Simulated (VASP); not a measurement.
**GeH4 on the (0 0 1) face of MoSe2**

Does GeH4 stick to the (0 0 1) face of MoSe2, and does it stay whole? The molecule starts over a bridge site, tilted. The start is a cell from a database of measured crystal structures.

Method: PBE with D3, no spin polarisation; plane waves and PAW (Se, Mo_sv), in the first sound run; inputs show where later runs differ, in VASP 6.6.1.

## 1. Set-up

The cell holds 12 atoms: 8 Se and 4 Mo. Its edges and angles: a = 6.584 Å, b = 6.584 Å, c = 23.403 Å, α = 90.0°, β = 90.0°, γ = 120.0°. It derives from MoSe2. the (0 0 1) slab of MoSe2, cut from the database cell. Vacuum lies along c.

Coordinates:

```cif
data_structure
_symmetry_space_group_name_H-M 'P 1'
_symmetry_Int_Tables_number 1
_cell_length_a 6.5840
_cell_length_b 6.5840
_cell_length_c 23.4033
_cell_angle_alpha 90.000
_cell_angle_beta 90.000
_cell_angle_gamma 120.000
_cell_volume 878.59
loop_
_atom_site_label
_atom_site_type_symbol
_atom_site_fract_x
_atom_site_fract_y
_atom_site_fract_z
_atom_site_occupancy
Se1 Se 0.66667 0.33333 0.35550 1
Se2 Se 0.66667 0.83333 0.35550 1
Se3 Se 0.16667 0.33333 0.35550 1
Se4 Se 0.16667 0.83333 0.35550 1
Se5 Se 0.66667 0.33333 0.49333 1
Se6 Se 0.66667 0.83333 0.49333 1
Se7 Se 0.16667 0.33333 0.49333 1
Se8 Se 0.16667 0.83333 0.49333 1
Mo9 Mo 0.50000 0.50000 0.42455 1
Mo10 Mo 0.50000 0.00000 0.42455 1
Mo11 Mo 0.00000 0.50000 0.42455 1
Mo12 Mo 0.00000 0.00000 0.42455 1
```

## 2. Surface relaxation

The free atoms relax, while those held by selective dynamics keep their cut positions.

INCAR

```
SYSTEM = MoSe2
PREC = Normal
ENCUT = 320
EDIFF = 1E-05
NELM = 120
ISMEAR = 0
SIGMA = 0.05
LREAL = Auto
ALGO = Fast
GGA = PE
IVDW = 11
NBANDS = 64
LORBIT = 11
LWAVE = .FALSE.
LCHARG = .FALSE.
NCORE = 4
IBRION = 2
NSW = 40
ISIF = 2
EDIFFG = -0.03
POTIM = 0.4
MAXMIX = 40
IDIPOL = 3
LDIPOL = .TRUE.
DIPOL = 0.5 0.5 0.424
```

POSCAR

```
MoSe2
1.0
    6.5840037852      0.0000000000      0.0000000000
   -3.2920018926      5.7019145366      0.0000000000
    0.0000000000      0.0000000000     23.4033359994
Se Mo
8 4
Selective dynamics
Direct
    0.6666666700      0.3333333300      0.3555048700  F F F
    0.6666666700      0.8333333300      0.3555048700  F F F
    0.1666666700      0.3333333300      0.3555048700  F F F
    0.1666666700      0.8333333300      0.3555048700  F F F
    0.6666666700      0.3333333300      0.4933286400  T T T
    0.6666666700      0.8333333300      0.4933286400  T T T
    0.1666666700      0.3333333300      0.4933286400  T T T
    0.1666666700      0.8333333300      0.4933286400  T T T
    0.5000000000      0.5000000000      0.4245548600  T T T
    0.5000000000      0.0000000000      0.4245548600  T T T
    0.0000000000      0.5000000000      0.4245548600  T T T
    0.0000000000      0.0000000000      0.4245548600  T T T
```

KPOINTS

```
Automatic mesh
0
Gamma
3 3 1
0 0 0
```

PAW data sets: Se and Mo_sv (PBE family, release 64).

Run with:

```
> mpirun -np 4 vasp_std
```

What it wrote:

```text
[banner, memory and clock lines left out]
running    4 mpi-ranks, on    1 nodes
 distrk:  each k-point on    4 cores,    1 groups
 distr:  one band on    4 cores,    1 groups

 POSCAR found type information on POSCAR SeMo
 POSCAR found :  2 types and      12 ions
 LDA part: xc-table for (Slater+PW92), standard interpolation
 POSCAR, INCAR and KPOINTS ok, starting setup
 FFT: planning ... GRIDC
 FFT: planning ... GRID_SOFT
 FFT: planning ... GRID
 WAVECAR not read
 entering main loop
       N       E                     dE             d eps       ncg     rms          rms(c)
DAV:   1     0.763252082880E+03    0.76325E+03   -0.41375E+04   496   0.869E+02
DAV:   2    -0.721952628318E+01   -0.77047E+03   -0.75920E+03   520   0.251E+02
DAV:   3    -0.817334330512E+02   -0.74514E+02   -0.73935E+02   464   0.753E+01
DAV:   4    -0.833532935634E+02   -0.16199E+01   -0.15949E+01   480   0.112E+01
DAV:   5    -0.834173990590E+02   -0.64105E-01   -0.63903E-01   528   0.181E+00    0.377E+01
RMM:   6    -0.806009011351E+02    0.28165E+01   -0.22544E+01   391   0.150E+01    0.108E+01
RMM:   7    -0.797779709423E+02    0.82293E+00   -0.41859E+00   387   0.642E+00    0.823E+00
RMM:   8    -0.795588701299E+02    0.21910E+00   -0.12444E+00   386   0.387E+00    0.866E-01
RMM:   9    -0.795713001254E+02   -0.12430E-01   -0.24702E-01   414   0.125E+00    0.864E-01
RMM:  10    -0.795609265443E+02    0.10374E-01   -0.63273E-02   392   0.806E-01    0.238E-01
RMM:  11    -0.795601982053E+02    0.72834E-03   -0.10528E-02   419   0.296E-01    0.744E-02
RMM:  12    -0.795603834940E+02   -0.18529E-03   -0.35357E-03   421   0.132E-01    0.441E-02
RMM:  13    -0.795609059471E+02   -0.52245E-03   -0.82893E-04   447   0.675E-02    0.351E-02
RMM:  14    -0.795617928425E+02   -0.88690E-03   -0.41110E-04   364   0.529E-02    0.224E-02
RMM:  15    -0.795622113111E+02   -0.41847E-03   -0.14547E-04   350   0.257E-02    0.220E-02
RMM:  16    -0.795626406043E+02   -0.42929E-03   -0.36661E-05   269   0.142E-02    0.905E-03
RMM:  17    -0.795628768842E+02   -0.23628E-03   -0.17954E-05   242   0.128E-02    0.423E-03
RMM:  18    -0.795630277339E+02   -0.15085E-03   -0.71171E-06   233   0.798E-03    0.170E-03
RMM:  19    -0.795630690528E+02   -0.41319E-04   -0.29894E-06   193   0.469E-03    0.199E-03
RMM:  20    -0.795630814132E+02   -0.12360E-04   -0.10984E-06   130   0.325E-03    0.420E-04
RMM:  21    -0.795630856483E+02   -0.42351E-05   -0.57892E-07   105   0.276E-03
   1 F= -.81936299E+02 E0= -.81936299E+02  d E =-.819363E+02
 curvature:   0.00 expect dE= 0.000E+00 dE for cont linesearch  0.000E+00
 trial: gam= 0.00000 g(F)=  0.229E+00 g(S)=  0.000E+00 ort = 0.000E+00 (trialstep = 0.100E+01)
 search vector abs. value=  0.229E+00
 bond charge predicted
       N       E                     dE             d eps       ncg     rms          rms(c)
DAV:   1    -0.796814120781E+02   -0.11833E+00   -0.82323E+00   448   0.941E+00    0.164E+00
RMM:   2    -0.797088228890E+02   -0.27411E-01   -0.37270E-01   387   0.187E+00    0.446E-01
RMM:   3    -0.797175030879E+02   -0.86802E-02   -0.50673E-02   412   0.708E-01    0.430E-01
RMM:   4    -0.797147983795E+02    0.27047E-02   -0.21905E-02   387   0.547E-01    0.213E-01
RMM:   5    -0.797158572048E+02   -0.10588E-02   -0.46840E-03   415   0.197E-01    0.582E-02
RMM:   6    -0.797158332069E+02    0.23998E-04   -0.10589E-03   398   0.891E-02    0.702E-02
RMM:   7    -0.797162292915E+02   -0.39608E-03   -0.36582E-04   385   0.627E-02    0.130E-02
RMM:   8    -0.797162227840E+02    0.65074E-05   -0.64741E-05   320   0.230E-02
   2 F= -.82078482E+02 E0= -.82078482E+02  d E =-.142183E+00
[...]
3 F= -.82090164E+02 E0= -.82090164E+02  d E =-.153866E+00
[...]
4 F= -.82196692E+02 E0= -.82196692E+02  d E =-.106527E+00
 trial-energy change:   -0.106527  1 .order   -0.107305   -0.144873   -0.069737
 step:   1.9210(harm=  1.7939)  dis= 0.06953  next Energy=   -82.232878 (dE=-0.143E+00)
 bond charge predicted
       N       E                     dE             d eps       ncg     rms          rms(c)
DAV:   1    -0.797330157393E+02    0.11322E+00   -0.39109E+01   384   0.335E+01    0.145E+00
RMM:   2    -0.798796023978E+02   -0.14659E+00   -0.14742E+00   385   0.560E+00    0.490E-01
RMM:   3    -0.798864174012E+02   -0.68150E-02   -0.14362E-01   393   0.161E+00    0.218E-01
RMM:   4    -0.798885404790E+02   -0.21231E-02   -0.27024E-02   429   0.632E-01    0.182E-01
RMM:   5    -0.798889968153E+02   -0.45634E-03   -0.53724E-03   406   0.286E-01    0.632E-02
RMM:   6    -0.798890974597E+02   -0.10064E-03   -0.10218E-03   404   0.129E-01    0.537E-02
RMM:   7    -0.798891751039E+02   -0.77644E-04   -0.36645E-04   414   0.657E-02    0.475E-02
RMM:   8    -0.798891856023E+02   -0.10498E-04   -0.11698E-04   355   0.366E-02    0.326E-02
RMM:   9    -0.798891943166E+02   -0.87144E-05   -0.26839E-05   259   0.187E-02
   5 F= -.82231862E+02 E0= -.82231862E+02  d E =-.141697E+00
 curvature:  -1.50 expect dE=-0.137E-03 dE for cont linesearch -0.102E-03
 trial: gam= 0.00000 g(F)=  0.911E-04 g(S)=  0.000E+00 ort =-0.425E-02 (trialstep = 0.113E+01)
 search vector abs. value=  0.911E-04
 reached required accuracy - stopping structural energy minimisation
```

It took 23 s on 4 MPI ranks of Intel Xeon 6975P-C (Granite Rapids), shared host; peak memory 0.74 GiB.

Lines that name or quote the potential files are left out of all logs, and their timing lines are given in words.

Parts of OUTCAR (step 2):

```text
ion  position               nearest neighbor table
   1  0.667  0.333  0.356-  11 2.49  10 2.49   9 2.49
   2  0.667  0.833  0.356-  12 2.49   9 2.49  10 2.49
   3  0.167  0.333  0.356-   9 2.49  12 2.49  11 2.49
   4  0.167  0.833  0.356-  10 2.49  11 2.49  12 2.49
   5  0.667  0.333  0.493-  11 2.49  10 2.49   9 2.49
   6  0.667  0.833  0.493-  12 2.49   9 2.49  10 2.49
   7  0.167  0.333  0.493-   9 2.49  12 2.49  11 2.49
   8  0.167  0.833  0.493-  10 2.49  11 2.49  12 2.49
   9  0.500  0.500  0.425-   7 2.49   6 2.49   5 2.49   3 2.49   2 2.49   1 2.49  11 3.29  11 3.29
                            12 3.29  10 3.29  10 3.29  12 3.29
  10  0.500  0.000  0.425-   8 2.49   5 2.49   6 2.49   4 2.49   1 2.49   2 2.49  12 3.29  12 3.29
                             9 3.29   9 3.29  11 3.29  11 3.29
  11  0.000  0.500  0.425-   5 2.49   8 2.49   7 2.49   1 2.49   4 2.49   3 2.49   9 3.29   9 3.29
                            12 3.29  12 3.29  10 3.29  10 3.29
  12  0.000  0.000  0.425-   6 2.49   7 2.49   8 2.49   2 2.49   3 2.49   4 2.49  10 3.29  10 3.29
                            11 3.29  11 3.29   9 3.29   9 3.29

  LATTYP: Found a hexagonal cell.
 ALAT       =     6.5840037852
 C/A-ratio  =     3.5545751131

 Subroutine GETGRP returns: Found  6 space group operations
 (whereof  6 operations were pure point group operations)

The static configuration has the point symmetry C_3v.

 Found      3 irreducible k-points:

   k-points           NKPTS =      3   k-points in BZ     NKDIM =      3   number of bands    NBANDS=     64

   dimension x,y,z NGX =    30 NGY =   30 NGZ =  108
   dimension x,y,z NGXF=    60 NGYF=   60 NGZF=  216

   ENCUT  =  320.0 eV  23.52 Ry    4.85 a.u.   9.60  9.60 34.14*2*pi/ulx,y,z

   NELECT =     104.0000    total number of electrons

 k-points in reciprocal lattice and weights: Automatic mesh
   0.00000000  0.00000000  0.00000000       0.111
   0.33333333 -0.00000000  0.00000000       0.667
   0.33333333  0.33333333  0.00000000       0.222

 Edisp (eV)   -2.35046

 dipolmoment           0.000000      0.000000      0.002776 electrons x Angstroem

 average (electrostatic) potential at core
       1 -60.2551       2 -60.2551       3 -60.2551       4 -60.2551       5 -60.2537
       6 -60.2537       7 -60.2537       8 -60.2537       9 -83.7167      10 -83.7167
      11 -83.7167      12 -83.7167

 E-fermi :  -1.7475

 k-point     1 :       0.0000    0.0000    0.0000
  band No.  band energies     occupation
    ...
     48      -2.8756      2.00000
     49      -2.7625      2.00000
     50      -2.7625      2.00000
     51      -2.7625      2.00000
     52      -2.5047      2.00000
     53      -0.2080      0.00000
     54      -0.2080      0.00000
     55      -0.2080      0.00000
     56       0.1872      0.00000
     57       0.1872      0.00000
    ...

 k-point     2 :       0.3333   -0.0000    0.0000
  band No.  band energies     occupation
    ...
     48      -3.1755      2.00000
     49      -3.1110      2.00000
     50      -2.6682      2.00000
     51      -2.5418      2.00000
     52      -2.5418      2.00000
     53      -0.2551      0.00000
     54      -0.2550      0.00000
     55      -0.2390      0.00000
     56      -0.1285      0.00000
     57      -0.1134      0.00000
    ...

 k-point     3 :       0.3333    0.3333    0.0000
  band No.  band energies     occupation
    ...
     48      -3.1857      2.00000
     49      -2.8794      2.00000
     50      -2.8794      2.00000
     51      -2.8794      2.00000
     52      -2.1513      2.00000
     53      -0.6176      0.00000
     54      -0.5718      0.00000
     55      -0.5718      0.00000
     56      -0.5718      0.00000
     57       0.0582      0.00000
    ...

 Edisp (eV)   -2.34267

  Total      -0.11322    -0.11322    -0.94586     0.00000     0.00000     0.00000
  in kB      -0.20647    -0.20647    -1.72483     0.00000     0.00000     0.00000
  external pressure =       -0.71 kB  Pullay stress =        0.00 kB

  energy-cutoff  :      320.00
  volume of cell :      878.59
      direct lattice vectors                 reciprocal lattice vectors
     6.584003785  0.000000000  0.000000000     0.151883266  0.087689845  0.000000000
    -3.292001893  5.701914537  0.000000000     0.000000000  0.175379689  0.000000000
     0.000000000  0.000000000 23.403335999     0.000000000  0.000000000  0.042728951

 POSITION                                       TOTAL-FORCE (eV/Angst)
 -----------------------------------------------------------------------------------
      3.29200      1.90064      8.32000         0.000000     -0.000000      0.029836
      1.64600      4.75160      8.32000        -0.000000     -0.000000      0.029836
      0.00000      1.90064      8.32000         0.000000     -0.000000      0.029836
     -1.64600      4.75160      8.32000         0.000000     -0.000000      0.029836
      3.29200      1.90064     11.67963        -0.000000      0.000000     -0.023438
      1.64600      4.75160     11.67963        -0.000000      0.000000     -0.023438
      0.00000      1.90064     11.67963         0.000000      0.000000     -0.023438
     -1.64600      4.75160     11.67963         0.000000      0.000000     -0.023438
      1.64600      2.85096     10.00005        -0.000000     -0.000000     -0.006398
      3.29200      0.00000     10.00005        -0.000000     -0.000000     -0.006398
     -1.64600      2.85096     10.00005        -0.000000     -0.000000     -0.006398
      0.00000      0.00000     10.00005        -0.000000     -0.000000     -0.006398
 -----------------------------------------------------------------------------------
    total drift:                               -0.000080      0.000045     -0.020624

  FREE ENERGIE OF THE ION-ELECTRON SYSTEM (eV)
  ---------------------------------------------------
  free  energy   TOTEN  =       -82.2318616520 eV

  energy  without entropy=      -82.2318616520  energy(sigma->0) =      -82.23186165

 reached required accuracy - stopping structural energy minimisation

 vacuum level on the upper side and lower side of the slab         3.015         3.124

 total charge
# of ion       s       p       d       tot
------------------------------------------
    1        1.478   2.325   0.061   3.865
    2        1.478   2.325   0.061   3.865
    3        1.478   2.325   0.061   3.865
    4        1.478   2.325   0.061   3.865
    5        1.478   2.325   0.061   3.865
    6        1.478   2.325   0.061   3.865
    7        1.478   2.325   0.061   3.865
    8        1.478   2.325   0.061   3.865
    9        2.272   6.182   3.927  12.380
   10        2.272   6.182   3.927  12.380
   11        2.272   6.182   3.927  12.380
   12        2.272   6.182   3.927  12.380
--------------------------------------------------
tot         20.911  43.332  16.195  80.438
```

CONTCAR:

```
MoSe2
   1.00000000000000
     6.5840037852000002    0.0000000000000000    0.0000000000000000
    -3.2920018926000001    5.7019145366000004    0.0000000000000000
     0.0000000000000000    0.0000000000000000   23.4033359993999994
  Se              Mo
     8     4
Selective dynamics
Direct
     0.6666666699999979    0.3333333300000021    0.3555048699999972   F   F   F
     0.6666666699999979    0.8333333300000021    0.3555048699999972   F   F   F
     0.1666666699999979    0.3333333300000021    0.3555048699999972   F   F   F
     0.1666666699999979    0.8333333300000021    0.3555048699999972   F   F   F
     0.6666666699999979    0.3333333300000021    0.4990584699206015   T   T   T
     0.6666666699999979    0.8333333300000021    0.4990584699206015   T   T   T
     0.1666666699999979    0.3333333300000021    0.4990584699206015   T   T   T
     0.1666666699999979    0.8333333300000021    0.4990584699206015   T   T   T
     0.5000000000000000    0.5000000000000000    0.4272916367666118   T   T   T
     0.5000000000000000    0.0000000000000000    0.4272916367666118   T   T   T
     0.0000000000000000    0.5000000000000000    0.4272916367666118   T   T   T
     0.0000000000000000    0.0000000000000000    0.4272916367666118   T   T   T
```

This run has no spin polarisation, although Mo can carry a moment. The gap is read on the k-mesh alone, so it is an upper bound where the band edges lie off the mesh. LASPH is off, so gradient terms of the non-spherical density inside the spheres are left out; for open d or f shells this can shift gaps and moments. The run keeps the 6 symmetry operations of its start, so it cannot find a distortion of lower symmetry.

The steps of the relaxation:

| step | energy less that of the first step (eV) | largest force (eV/Å) |
| --- | --- | --- |
| 1 | 0.0000 | 1.2140 |
| 2 | -0.1422 | 0.7061 |
| 3 | -0.1539 | 1.0084 |
| 4 | -0.2604 | 0.4943 |
| 5 | -0.2956 | 0.0234 |

The atoms that moved most (Å):

| atom | dx | dy | dz | length |
| --- | --- | --- | --- | --- |
| Se5 | 0.000 | 0.000 | 0.134 | 0.134 |
| Se6 | 0.000 | 0.000 | 0.134 | 0.134 |
| Se7 | 0.000 | 0.000 | 0.134 | 0.134 |
| Se8 | 0.000 | 0.000 | 0.134 | 0.134 |
| Mo9 | 0.000 | 0.000 | 0.064 | 0.064 |
| Mo10 | 0.000 | 0.000 | 0.064 | 0.064 |
| Mo11 | 0.000 | 0.000 | 0.064 | 0.064 |
| Mo12 | 0.000 | 0.000 | 0.064 | 0.064 |

The relaxed structure:

```xyz
12
Lattice="6.5840 0.0000 0.0000 -3.2920 5.7019 0.0000 0.0000 0.0000 23.4033" Properties=species:S:1:pos:R:3
Se    3.2920    1.9006    8.3200
Se    1.6460    4.7516    8.3200
Se    0.0000    1.9006    8.3200
Se   -1.6460    4.7516    8.3200
Se    3.2920    1.9006   11.6796
Se    1.6460    4.7516   11.6796
Se    0.0000    1.9006   11.6796
Se   -1.6460    4.7516   11.6796
Mo    1.6460    2.8510   10.0000
Mo    3.2920    0.0000   10.0000
Mo   -1.6460    2.8510   10.0000
Mo    0.0000    0.0000   10.0000
```

A gap read on the k-mesh alone can miss the band edges.

Numbers from this step:

| Property | Result |
| --- | --- |
| electronic cycles | 55 |
| electrons | 104 |
| free energy (TOTEN) | -82.2319 eV |
| Fermi energy | -1.748 eV |
| metallic | no |
| dipole moment | 0, 0, 0.002776 e·Å |
| gap on the k-mesh | 1.534 eV |
| least direct gap on the k-mesh | 1.534 eV |

The run ended after 5 ionic steps, 0.296 eV below its first step, once the forces on the free atoms met EDIFFG = -0.03.

(Part 1 of 5 ends here.)

[Lines on the potential files, build, host, timing and source positions are cut from VASP's logs without a mark.]

[Logs are printed without paths, hosts, clocks, repeated set-up lines and the standing remarks that a program may print on its own settings, such as how far it seeks lower states.]

[Hosts, paths, dates, database ids (printed as entryN), source tags and the programs' standing remarks are cut or masked in the printed files.]

[Runs that stopped without an error message from VASP are left out.]

[In band tables of VASP the shares of atoms and orbitals are scaled to a sum of 1 inside the atoms' spheres.]
